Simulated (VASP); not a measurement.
# MgTi (P-6m2) in VASP: a series of runs, part 2 of 2

VASP 6.6.1. Earlier steps stand in the parts before.

### 3 Single point, PBEsol

The input, INCAR:

```
SYSTEM = MgTi
PREC = Accurate
ENCUT = 520
EDIFF = 1E-6
ISMEAR = -1
SIGMA = 0.05
LREAL = .FALSE.
LASPH = .TRUE.
NELM = 80
ALGO = Normal
ISIF = 2
LWAVE = .FALSE.
LCHARG = .FALSE.
GGA = PS
NBANDS = 14
```

The input, KPOINTS:

```
Automatic mesh
0
G
  5 5 2
  0 0 0
```

The input, POSCAR:

```
MgTi
1.0
    2.8943430000      0.0000000000      0.0000000000
   -1.4471720000      2.5065750000      0.0000000000
    0.0000000000      0.0000000000      5.2589210000
Mg Ti
1 1
Direct
    0.0000000000      0.0000000000      0.0000000000
    0.6666666667      0.3333333333      0.5000000000
```

Potentials or basis: VASP PAW PBE potentials, release 64 (Mg, Ti_sv).

Started as:

```bash
$ cat potpaw_PBE.64/Mg/POTCAR potpaw_PBE.64/Ti_sv/POTCAR > POTCAR
$ mpirun -np 1 vasp_std > vasp.out
```

OUTCAR:

```text
SYSTEM = MgTi
   PREC = Accurate
   ENCUT = 520
   EDIFF = 1E-6
   ISMEAR = -1
   LREAL = .FALSE.
   LASPH = .TRUE.
   NELM = 80
   ISIF = 2
   GGA = PS

 ion  position               nearest neighbor table
   1  0.000  0.000  0.000-   2 3.12   2 3.12   2 3.12   2 3.12   2 3.12   2 3.12
   2  0.667  0.333  0.500-   1 3.12   1 3.12   1 3.12   1 3.12   1 3.12   1 3.12

  LATTYP: Found a hexagonal cell.
 ALAT       =     2.8943430000
 C/A-ratio  =     1.8169653700

  Lattice vectors:

 A1 = (   2.8943430000,   0.0000000000,   0.0000000000)
 A2 = (  -1.4471720000,   2.5065750000,   0.0000000000)
 A3 = (   0.0000000000,   0.0000000000,   5.2589210000)

Analysis of symmetry for initial positions (statically):
=====================================================================
 Subroutine PRICEL returns:
 Original cell was already a primitive cell.

 Routine SETGRP: Setting up the symmetry group for a
 hexagonal supercell.

 Subroutine GETGRP returns: Found 12 space group operations
 (whereof 12 operations were pure point group operations)
 out of a pool of 24 trial point group operations.

The static configuration has the point symmetry D_3h.

Analysis of symmetry for dynamics (positions and initial velocities):
=====================================================================
 Subroutine PRICEL returns:
 Original cell was already a primitive cell.

 Routine SETGRP: Setting up the symmetry group for a
 hexagonal supercell.

 Subroutine GETGRP returns: Found 12 space group operations
 (whereof 12 operations were pure point group operations)
 out of a pool of 24 trial point group operations.

The dynamic configuration has the point symmetry D_3h.

 Subroutine INISYM returns: Found 12 space group operations
 (whereof 12 operations are pure point group operations),
 and found     1 'primitive' translations

----------------------------------------------------------------------------------------

                                     Primitive cell

  volume of cell :      38.1529

  direct lattice vectors                    reciprocal lattice vectors
     2.894343000  0.000000000  0.000000000     0.345501553  0.199475449  0.000000000
    -1.447172000  2.506575000  0.000000000     0.000000000  0.398950760  0.000000000
     0.000000000  0.000000000  5.258921000     0.000000000  0.000000000  0.190153075

  length of vectors
     2.894343000  2.894343626  5.258921000     0.398950846  0.398950760  0.190153075

  position of ions in fractional coordinates (direct lattice)
     0.000000000  0.000000000  0.000000000
     0.666666667  0.333333333  0.500000000

  ion indices of the primitive-cell ions
   primitive index   ion index
                 1           1
                 2           2

----------------------------------------------------------------------------------------

 KPOINTS: Automatic mesh

Automatic generation of k-mesh.
 Grid dimensions read from file:
 generate k-points for:    5    5    2

 Generating k-lattice:

  Cartesian coordinates                     Fractional coordinates (reciprocal lattice)
     0.069100311  0.039895090  0.000000000     0.200000000  0.000000000  0.000000000
[... 27 lines left out ...]
   number of dos      NEDOS =    301   number of ions     NIONS =      2
   total plane-waves  NPLWV =  23040
   dimension x,y,z NGX =    24 NGY =   24 NGZ =   40
   dimension x,y,z NGXF=    48 NGYF=   48 NGZF=   80
   ions per type =               1   1
   NGX,Y,Z   is equivalent  to a cutoff of  13.79, 13.79, 12.64 a.u.
   NGXF,Y,Z  is equivalent  to a cutoff of  27.57, 27.57, 25.29 a.u.
 SYSTEM =  MgTi
   PREC   = accura    normal or accurate (medium, high low for compatibility)
   ISTART =      0    job   : 0-new  1-cont  2-samecut
   ICHARG =      2    charge: 1-file 2-atom 10-const
   ISPIN  =      1    spin polarized calculation?
   LNONCOLLINEAR =      F non collinear calculations
   LSORBIT =      F    spin-orbit coupling
   LASPH  =      T    aspherical Exc in radial PAW
   ENCUT  =  520.0 eV  38.22 Ry    6.18 a.u.   5.38  5.38  9.78*2*pi/ulx,y,z
   NELM   =     80;   NELMIN=  2; NELMDL= -5     # of ELM steps
   EDIFF  = 0.1E-05   stopping-criterion for ELM
   LREAL  =      F    real-space projection
   EDIFFG = 0.1E-04   stopping-criterion for IOM
   NSW    =      0    number of steps for IOM
   IBRION =     -1    ionic relax: 0-MD 1-quasi-New 2-CG
   NFREE  =      0    steps in history (QN), initial steepest desc. (CG)
   ISIF   =      2    stress and relaxation
   ISYM   =      2    0-nonsym 1-usesym 2-fastsym
   POTIM  = 0.5000    time-step for ionic-motion
   TEBEG  =    0.0;   TEEND  =   0.0 temperature during run
   PSTRESS=    0.0 pullay stress
   NELECT =      14.0000    total number of electrons
   NUPDOWN=      -1.0000    fix difference up-down
   EMIN   =  10.00;   EMAX   =-10.00  energy-range for DOS
   EFERMI =   0.00;   METHOD = LEGACY
   ISMEAR =    -1;   SIGMA  =   0.05  broadening in eV -4-tet -1-fermi 0-gaus
   EFERMI_NEDOS =   21; number of points for ismear=-14 and -15
   IALGO  =     38    algorithm
   IMIX   =      4    mixing-type and parameters
     AMIX     =   0.40;   BMIX     =  1.00
     AMIX_MAG =   1.60;   BMIX_MAG =  1.00
  volume/ion in A,a.u.               =      19.08       128.73
  Fermi-wavevector in a.u.,A,eV,Ry     =   1.172038  2.214831 18.689960  1.373673
  Thomas-Fermi vector in A             =   2.308473
   LORBIT       =      0    0 simple, 1 ext, 2 COOP (PROOUT), +10 PAW based schemes
   GGA     = PS    functional components
   LHFCALC =     F    Hartree Fock is set to
   AEXX    =    0.0000 exact exchange contribution
   IVDW    =     0    specifies the selected vdW correction
   LEPSILON=     F    determine dielectric tensor
   LRPA    =     F    only Hartree local field effects (RPA)
 non-spin polarized calculation
  energy-cutoff  :      520.00
  volume of cell :       38.15
 maximum number of plane-waves:      1063
 NGX is ok and might be reduce to    24
   NGX = 11   NGY = 11   NGZ = 19

 number of electron      13.9999996 magnetization

 Free energy of the ion-electron system (eV)
  ---------------------------------------------------
  ext. energy  EPLUGINS =         0.00000000
  ---------------------------------------------------
  free energy    TOTEN  =        -9.55515363 eV

  energy without entropy =       -9.52436346  energy(sigma->0) =       -9.53975855

 E-fermi :   5.1651     XC(G=0): -10.1521

 val. band max:        5.1348041643   @ k =   0.4000   0.2000   0.5000
 cond. band min:       5.3270064090   @ k =   0.4000  -0.0000   0.5000
 fundamental gap:      0.1922022447
 Fermi energy:         5.1650571991

 k-point     1 :       0.0000    0.0000    0.0000
  band No.  band energies     occupation
      1     -51.3049      2.00000
      2     -27.7576      2.00000
      3     -27.3021      2.00000
      4     -27.3021      2.00000
      5      -1.5551      2.00000
      6       2.8900      2.00000
      7       3.8388      2.00000
      8       6.3777      0.00000
      9       6.3777      0.00000
     10       7.7978      0.00000
     11       7.7978      0.00000
     12       8.0500      0.00000
     13      19.4586      0.00000
     14      19.7782      0.00000
[... 139 lines left out ...]
      1     -51.2125      2.00000
      2     -27.7671      2.00000
      3     -27.6699      2.00000
      4     -27.5411      2.00000
      5       3.8342      2.00000
      6       4.3370      2.00000
      7       5.1348      1.29363
      8       5.6373      0.00016
      9       6.2697      0.00000
     10       6.5889      0.00000
     11       8.6518      0.00000
     12       9.8585      0.00000
     13      11.3546      0.00000
     14      12.1611      0.00000

------------------------ aborting loop because EDIFF is reached ----------------------------------------

  FORCE on cell =-STRESS in cart. coord.  units (eV):
  Direction    XX          YY          ZZ          XY          YZ          ZX
  --------------------------------------------------------------------------------------
  -------------------------------------------------------------------------------------
  Total       -0.0252385     -0.0252385     -1.0168005      0.0000000      0.0000000     -0.0000000
  in kB       -1.0598561     -1.0598565    -42.6991280      0.0000002      0.0000000     -0.0000000
  external PRESSURE =     -14.9396135 kB  Pullay stress =       0.0000000 kB

 VOLUME and BASIS-vectors are now :
 -----------------------------------------------------------------------------
  energy-cutoff  :      520.00
  volume of cell :       38.15
      direct lattice vectors                 reciprocal lattice vectors
     2.894343000  0.000000000  0.000000000     0.345501553  0.199475449  0.000000000
    -1.447172000  2.506575000  0.000000000     0.000000000  0.398950760  0.000000000
     0.000000000  0.000000000  5.258921000     0.000000000  0.000000000  0.190153075

 POSITION                                       TOTAL-FORCE (eV/Angst)
 -----------------------------------------------------------------------------------
      0.00000      0.00000      0.00000         0.000000     -0.000000      0.000000
      1.44717      0.83552      2.62946        -0.000000      0.000000      0.000000
 -----------------------------------------------------------------------------------
    total drift:                               -0.000001     -0.000000      0.000000

  FREE ENERGIE OF THE ION-ELECTRON SYSTEM (eV)
  ---------------------------------------------------
  free  energy   TOTEN  =        -9.5551536286 eV

  energy  without entropy=       -9.5243634632  energy(sigma->0) =       -9.53975855
```

OSZICAR:

```text
N       E                     dE             d eps       ncg     rms          rms(c)
DAV:   1     0.115890367737E+03    0.11589E+03   -0.71868E+03   280   0.102E+03
DAV:   2     0.419177109035E+00   -0.11547E+03   -0.11117E+03   286   0.297E+02
DAV:   3    -0.104219228409E+02   -0.10841E+02   -0.10643E+02   508   0.746E+01
DAV:   4    -0.107450111725E+02   -0.32309E+00   -0.32299E+00   310   0.120E+01
DAV:   5    -0.107535355984E+02   -0.85244E-02   -0.85234E-02   402   0.175E+00    0.775E+00
DAV:   6    -0.992106076652E+01    0.83247E+00   -0.51101E+00   328   0.246E+01    0.348E+00
DAV:   7    -0.958989139108E+01    0.33117E+00   -0.74608E-01   322   0.803E+00    0.167E+00
DAV:   8    -0.955736322005E+01    0.32528E-01   -0.15051E-01   334   0.360E+00    0.542E-01
DAV:   9    -0.956196257382E+01   -0.45994E-02   -0.32227E-02   318   0.128E+00    0.572E-01
DAV:  10    -0.955565343166E+01    0.63091E-02   -0.16609E-02   322   0.819E-01    0.118E-01
DAV:  11    -0.955515233923E+01    0.50109E-03   -0.68781E-04   316   0.205E-01    0.291E-02
DAV:  12    -0.955516826236E+01   -0.15923E-04   -0.75340E-05   374   0.695E-02    0.214E-02
DAV:  13    -0.955515447323E+01    0.13789E-04   -0.13303E-05   356   0.282E-02    0.841E-03
DAV:  14    -0.955515362856E+01    0.84467E-06   -0.19227E-06   340   0.160E-02
   1 F= -.95551536E+01 E0= -.95397585E+01  d E =-.307902E-01
```

stdout:

```text
POSCAR found type information on POSCAR MgTi
 POSCAR found :  2 types and       2 ions
 scaLAPACK will be used
 -----------------------------------------------------------------------------
|                                                                             |
|                                                                             |
|     You enforced a specific xc type in the INCAR file but a different       |
|     I HOPE YOU KNOW WHAT YOU ARE DOING!                                     |
|                                                                             |
 -----------------------------------------------------------------------------

 LDA part: xc-table for (Slater+PW92), standard interpolation
 POSCAR, INCAR and KPOINTS ok, starting setup
 FFT: planning ... GRIDC
 FFT: planning ... GRID_SOFT
 FFT: planning ... GRID
 WAVECAR not read
 entering main loop
```

Run time: 8 s. Hardware: 1 thread of AMD EPYC 7R13 (Zen 3), shared host; peak memory 0.12 GiB.

What came out:

```
Free energy            : -9.5552 eV
Pressure               : -1.5 GPa
Band gap on the k mesh : none (metal or under the smearing width)
```

Levels at points of the mesh, in eV from the Fermi level:
```
           k point  band 4  band 5  band 6  band 7  band 8  band 9  band 10  band 11
(0.00, 0.00, 0.00)  -32.47   -6.72   -2.28   -1.33    1.21    1.21     2.63     2.63
(0.00, 0.00, 0.50)  -32.47   -5.69   -4.73   -0.56    1.21    1.21     2.62     2.62
```

Caveat: the k mesh is coarse (spacing up to 0.60 Å⁻¹), so the values aren't converged; the PAW data sets were made with another functional, which shifts forces and pressure a little.

### 4 Single point, PBEsol

The input, INCAR:

```
SYSTEM = MgTi
PREC = Accurate ; ENCUT = 520
EDIFF = 1E-6 ; ISMEAR = -1
SIGMA = 0.05 ; LREAL = .False.
LASPH = .True. ; NELM = 60
ALGO = Normal ; ISIF = 2
LWAVE = .False. ; LCHARG = .False.
GGA = PS ; NBANDS = 14
```

The input, KPOINTS:

```
regular mesh
0
Gamma
  7 7 3
  0 0 0
```

POSCAR is that of step 3.

Potentials or basis: VASP PAW PBE potentials, release 64 (Mg, Ti_sv).

Started as:

```bash
$ cat potpaw_PBE.64/Mg/POTCAR potpaw_PBE.64/Ti_sv/POTCAR > POTCAR
$ mpirun -np 1 vasp_std > vasp.out
```

OUTCAR:

```text
SYSTEM = MgTi
   PREC = Accurate
   ENCUT = 520
   EDIFF = 1E-6
   ISMEAR = -1
   LREAL = .False.
   LASPH = .True.
   NELM = 60
   ISIF = 2
   GGA = PS

 ion  position               nearest neighbor table
   1  0.000  0.000  0.000-   2 3.12   2 3.12   2 3.12   2 3.12   2 3.12   2 3.12
   2  0.667  0.333  0.500-   1 3.12   1 3.12   1 3.12   1 3.12   1 3.12   1 3.12

  LATTYP: Found a hexagonal cell.
 ALAT       =     2.8943430000
 C/A-ratio  =     1.8169653700

  Lattice vectors:

[... 448 lines left out ...]

------------------------ aborting loop because EDIFF is reached ----------------------------------------

  FORCE on cell =-STRESS in cart. coord.  units (eV):
  Direction    XX          YY          ZZ          XY          YZ          ZX
  --------------------------------------------------------------------------------------
  -------------------------------------------------------------------------------------
  Total       -0.4173230     -0.4173231     -0.5805575      0.0000001     -0.0000000      0.0000000
  in kB      -17.5248997    -17.5249057    -24.3797077      0.0000035     -0.0000000      0.0000000
  external PRESSURE =     -19.8098377 kB  Pullay stress =       0.0000000 kB

 VOLUME and BASIS-vectors are now :
 -----------------------------------------------------------------------------
  energy-cutoff  :      520.00
  volume of cell :       38.15
      direct lattice vectors                 reciprocal lattice vectors
     2.894343000  0.000000000  0.000000000     0.345501553  0.199475449  0.000000000
    -1.447172000  2.506575000  0.000000000     0.000000000  0.398950760  0.000000000
     0.000000000  0.000000000  5.258921000     0.000000000  0.000000000  0.190153075

 POSITION                                       TOTAL-FORCE (eV/Angst)
 -----------------------------------------------------------------------------------
      0.00000      0.00000      0.00000        -0.000000      0.000000      0.000000
      1.44717      0.83552      2.62946         0.000000     -0.000000      0.000000
 -----------------------------------------------------------------------------------
    total drift:                               -0.000000     -0.000000      0.000000

  FREE ENERGIE OF THE ION-ELECTRON SYSTEM (eV)
  ---------------------------------------------------
  free  energy   TOTEN  =        -9.6407416358 eV

  energy  without entropy=       -9.6316986804  energy(sigma->0) =       -9.63622016
```

It took 9.1 s on 1 thread of AMD EPYC 7R13 (Zen 3), shared host; peak memory 0.13 GiB.

What came out:

* Free energy: -9.6407 eV
* Pressure: -2.0 GPa
* Band gap on the k mesh: none (metal or under the smearing width)

Stress tensor (GPa, compression positive):
```
-1.75  0.00  0.00
 0.00 -1.75  0.00
 0.00  0.00 -2.44
```

Caveat: the k mesh is coarse (spacing up to 0.40 Å⁻¹), so the values aren't converged; the PAW data sets were made with another functional, which shifts forces and pressure a little.

### 5 Single point, PBEsol

The input, INCAR:

```
SYSTEM = MgTi
PREC = Accurate ; ENCUT = 520
EDIFF = 1E-6 ; ISMEAR = -1
SIGMA = 0.05 ; LREAL = .FALSE.
LASPH = .TRUE. ; NELM = 60
ALGO = Normal ; ISIF = 2
LWAVE = .FALSE. ; LCHARG = .FALSE.
GGA = PS ; NBANDS = 14
```

The input, KPOINTS:

```
Automatic mesh
0
G
  9 9 4
  0 0 0
```

POSCAR is that of step 4.

Started as:

```bash
$ cat potpaw_PBE.64/Mg/POTCAR potpaw_PBE.64/Ti_sv/POTCAR > POTCAR
$ mpirun -np 1 vasp_std > vasp.out
```

Run time: 16 s. Hardware: 1 thread of AMD EPYC 7R13 (Zen 3), shared host; peak memory 0.14 GiB.

Results (log left out):

```yaml
Free_energy: -9.6091 eV
Pressure: -2.0 GPa
Band_gap_on_the_k_mesh: none (metal or under the smearing width)
```

Stress tensor (GPa, compression positive):
```
-1.98  0.00  0.00
 0.00 -1.98  0.00
 0.00  0.00 -2.12
```

Levels at points of the mesh, in eV from the Fermi level:
```tsv
k point	band 5	band 6	band 7	band 8	band 9	band 10
(0.00, 0.00, 0.00)	-6.78	-2.37	-1.38	1.12	1.12	2.57
(0.00, 0.00, 0.50)	-5.74	-4.82	-0.62	1.12	1.12	2.56
```

Caveat: the PAW data sets were made with another functional, which shifts forces and pressure a little.

### 6 Overview

```tsv
k mesh	mesh quality	gap on the mesh (eV)	pressure (GPa)
3 × 3 × 2	coarse	0.11	-1.4
5 × 5 × 2	coarse	none	-1.5
7 × 7 × 3	coarse	none	-2.0
9 × 9 × 4	not flagged	none	-2.0
```

Alike in all rows: task single point; level PBEsol; potentials or basis VASP PAW PBE potentials, release 64 (Mg, Ti_sv); no spin polarisation; cell as given; cutoff (eV) 520; smearing fermi-dirac 0.05 eV.

Caveats: some runs use coarse meshes; the PAW data sets were made with another functional, which shifts forces and pressure a little; an odd mesh through Γ misses points on the zone boundary, where band edges often lie (some runs).

Total energies depend on the potentials used, so only differences within one code and one set of settings carry meaning.
